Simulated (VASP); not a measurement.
# TiRh (Cm) in VASP: notebook, part 2 of 2

VASP 6.6.1. Earlier steps stand in the parts before.

## Step 3: Electric field gradients, r2SCAN (shortest bond scaled by 0.58)

POSCAR reads:

```
TiRh
1.0
    2.9880000000      0.0000000000      0.0000000000
    0.0000000000      2.9880000000      0.0000000000
    0.0000000000      0.0000000000      3.3500000000
Ti Rh
1 1
Direct
    0.3950000000      0.3950000000      0.3950000000
    0.1050000000      0.1050000000      0.1050000000
```

INCAR.step1 reads:

```
  PREC = Accurate
  ENCUT = 520
  ISMEAR = -1
  SIGMA = 0.05
  LREAL = False
  LASPH = True
  NELM = 100
  NBANDS = 20
  GGA = PE
  ALGO = Normal
  EDIFF = 1E-4
  LWAVE = True
  LCHARG = False
```

INCAR.step2 reads:

```
  PREC = Accurate
  ENCUT = 520
  EDIFF = 1E-8
  ISMEAR = -1
  SIGMA = 0.05
  LREAL = False
  LASPH = True
  NELM = 100
  ALGO = Normal
  ISIF = 2
  LWAVE = False
  LCHARG = False
  METAGGA = R2SCAN
  LMIXTAU = True
  LEFG = True
  NBANDS = 20
  ISTART = 1
```

KPOINTS reads:

```
regular mesh
0
Gamma
  10 10 9
```

Potentials or basis: VASP PAW PBE potentials, release 64 (Ti_sv, Rh_pv).

The run is started by

```console
$ cat potpaw_PBE.64/Ti_sv/POTCAR potpaw_PBE.64/Rh_pv/POTCAR > POTCAR
$ cp INCAR.step1 INCAR
$ mpirun -np 1 vasp_std > vasp.out
$ cp INCAR.step2 INCAR
$ mpirun -np 1 vasp_std > vasp.out
```

OUTCAR:

```text
PREC = Accurate
   ENCUT = 520
   EDIFF = 1E-8
   ISMEAR = -1
   LREAL = False
   LASPH = True
   NELM = 100
   ISIF = 2
   METAGGA = R2SCAN
   ISTART = 1

 ion  position               nearest neighbor table
   1  0.395  0.395  0.395-   2 1.56   2 2.49   2 2.49   2 2.68
   2  0.105  0.105  0.105-   1 1.56   1 2.49   1 2.49   1 2.68

 -----------------------------------------------------------------------------
|                                                                             |
|           W    W    AA    RRRRR   N    N  II  N    N   GGGG   !!!           |
|           W    W   A  A   R    R  NN   N  II  NN   N  G    G  !!!           |
|           W    W  A    A  R    R  N N  N  II  N N  N  G       !!!           |
|           W WW W  AAAAAA  RRRRR   N  N N  II  N  N N  G  GGG   !            |
|           WW  WW  A    A  R   R   N   NN  II  N   NN  G    G                |
|           W    W  A    A  R    R  N    N  II  N    N   GGGG   !!!           |
|                                                                             |
|     The distance between some ions is very small. Please check the          |
|     nearest-neighbor list in the OUTCAR file.                               |
|     I HOPE YOU KNOW WHAT YOU ARE DOING!                                     |
|                                                                             |
 -----------------------------------------------------------------------------

  LATTYP: Found a simple tetragonal cell.
 ALAT       =     2.9880000000
 C/A-ratio  =     1.1211512718

  Lattice vectors:

 A1 = (   2.9880000000,   0.0000000000,   0.0000000000)
 A2 = (   0.0000000000,   2.9880000000,   0.0000000000)
 A3 = (   0.0000000000,   0.0000000000,   3.3500000000)

Analysis of symmetry for initial positions (statically):
=====================================================================
[... 732 lines left out ...]

------------------------ aborting loop because EDIFF is reached ----------------------------------------

  FORCE on cell =-STRESS in cart. coord.  units (eV):
  Direction    XX          YY          ZZ          XY          YZ          ZX
  --------------------------------------------------------------------------------------
  -------------------------------------------------------------------------------------
  Total       24.8486060     24.8486060     26.6030995     16.1071149     18.7585182     18.7585161
  in kB     1331.0875420   1331.0875420   1425.0720708    862.8242569   1004.8543502   1004.8542395
  external PRESSURE =    1362.4157183 kB  Pullay stress =       0.0000000 kB

 VOLUME and BASIS-vectors are now :
 -----------------------------------------------------------------------------
  energy-cutoff  :      520.00
  volume of cell :       29.91
      direct lattice vectors                 reciprocal lattice vectors
     2.988000000  0.000000000  0.000000000     0.334672021  0.000000000  0.000000000
     0.000000000  2.988000000  0.000000000     0.000000000  0.334672021  0.000000000
     0.000000000  0.000000000  3.350000000     0.000000000  0.000000000  0.298507463

 POSITION                                       TOTAL-FORCE (eV/Angst)
 -----------------------------------------------------------------------------------
      1.18026      1.18026      1.32325        21.374188     21.374188     24.951201
      0.31374      0.31374      0.35175       -21.374188    -21.374188    -24.951201
 -----------------------------------------------------------------------------------
    total drift:                                0.000167      0.000167     -0.000297

  FREE ENERGIE OF THE ION-ELECTRON SYSTEM (eV)
  ---------------------------------------------------
  free  energy   TOTEN  =       -29.1418563502 eV

  energy  without entropy=      -29.1301286651  energy(sigma->0) =      -29.13599251

 Electric field gradients (V/A^2)
---------------------------------------------------------------------
 ion       V_xx      V_yy      V_zz      V_xy      V_xz      V_yz
---------------------------------------------------------------------
   1       0.761     0.761    -1.523    10.493    13.334    13.334
   2       0.567     0.567    -1.134   -29.113    18.215    18.215
---------------------------------------------------------------------

 Electric field gradients after diagonalization (V/A^2)
 (convention: |V_zz| > |V_xx| > |V_yy|)
----------------------------------------------------------------------
 ion       V_xx      V_yy      V_zz     asymmetry (V_yy - V_xx)/ V_zz
----------------------------------------------------------------------
   1     -15.044    -9.732    24.776       0.214
   2      29.680    14.339   -44.019       0.349
----------------------------------------------------------------------

           NMR quadrupolar parameters

 Cq : quadrupolar parameter    Cq=e*Q*V_zz/h
 eta: asymmetry parameters     (V_yy - V_xx)/ V_zz
 Q  : nuclear electric quadrupole moment in mb (millibarn)
----------------------------------------------------------------------
 ion       Cq(MHz)       eta       Q (mb)
----------------------------------------------------------------------
   1       0.060       0.214       1.000
   2      -0.106       0.349       1.000
----------------------------------------------------------------------
```

OSZICAR.step1:

```text
N       E                     dE             d eps       ncg     rms          rms(c)
DAV:   1     0.312668344896E+03    0.31267E+03   -0.14983E+04 10040   0.164E+03
DAV:   2     0.117040307500E+02   -0.30096E+03   -0.29267E+03 10248   0.485E+02
DAV:   3    -0.674729562519E+01   -0.18451E+02   -0.18099E+02 16288   0.113E+02
DAV:   4    -0.731809233085E+01   -0.57080E+00   -0.56765E+00 11780   0.181E+01
DAV:   5    -0.733228602945E+01   -0.14194E-01   -0.14192E-01 12716   0.250E+00    0.524E+01
DAV:   6    -0.710486032284E+01    0.22743E+00   -0.11678E+00 13396   0.151E+01    0.295E+01
DAV:   7    -0.759360520316E+01   -0.48874E+00   -0.45916E+00 11696   0.281E+01    0.110E+01
DAV:   8    -0.703277415782E+01    0.56083E+00   -0.20892E+00 11056   0.204E+01    0.793E-01
DAV:   9    -0.703820775016E+01   -0.54336E-02   -0.11117E-01 11708   0.352E+00    0.706E-01
DAV:  10    -0.703800735851E+01    0.20039E-03   -0.21528E-02 11224   0.175E+00    0.214E-01
DAV:  11    -0.703808977324E+01   -0.82415E-04   -0.14984E-03 11912   0.535E-01    0.999E-02
DAV:  12    -0.703806029646E+01    0.29477E-04   -0.32485E-04  9928   0.228E-01
   1 F= -.70380603E+01 E0= -.70316024E+01  d E =-.129157E-01
```

Run time: 5.1 min. Hardware: 1 thread of Intel Xeon Platinum 8488C (Sapphire Rapids), shared host; peak memory 0.27 GiB.

Results:

- Free energy: -29.1419 eV
- Pressure: 136.2 GPa
- Largest force: 39.195 eV/Å
- Band gap on the k mesh: zero (an odd number of electrons rules out a gap without spin polarisation)
- Largest electric field gradient by atom: Ti +24.8; Rh -44.0 V/Å²

Forces in eV/Å, atoms in the order of the input:
```
Ti   21.374  21.374  24.951
Rh  -21.374 -21.374 -24.951
```

Stress tensor (GPa, compression positive):
```
133.11  86.28 100.49
 86.28 133.11 100.49
100.49 100.49 142.51
```

Electric field gradients, principal values (V/Å²):
| atom | least | middle | greatest (by size) |
| --- | --- | --- | --- |
| 1 Ti | -9.732 | -15.044 | 24.776 |
| 2 Rh | 14.339 | 29.680 | -44.019 |

Caveat: the cell differs from its parent crystal (shortest bond scaled by 0.58); atoms lie so close that the PAW spheres overlap strongly, which falsifies energies and pressures; the cell stands under pressure; without QUAD_EFG the Cq values of the log hold for a quadrupole moment of 1 mb, not for the nuclei; the PAW data sets were made with another functional, which shifts forces and pressure a little.
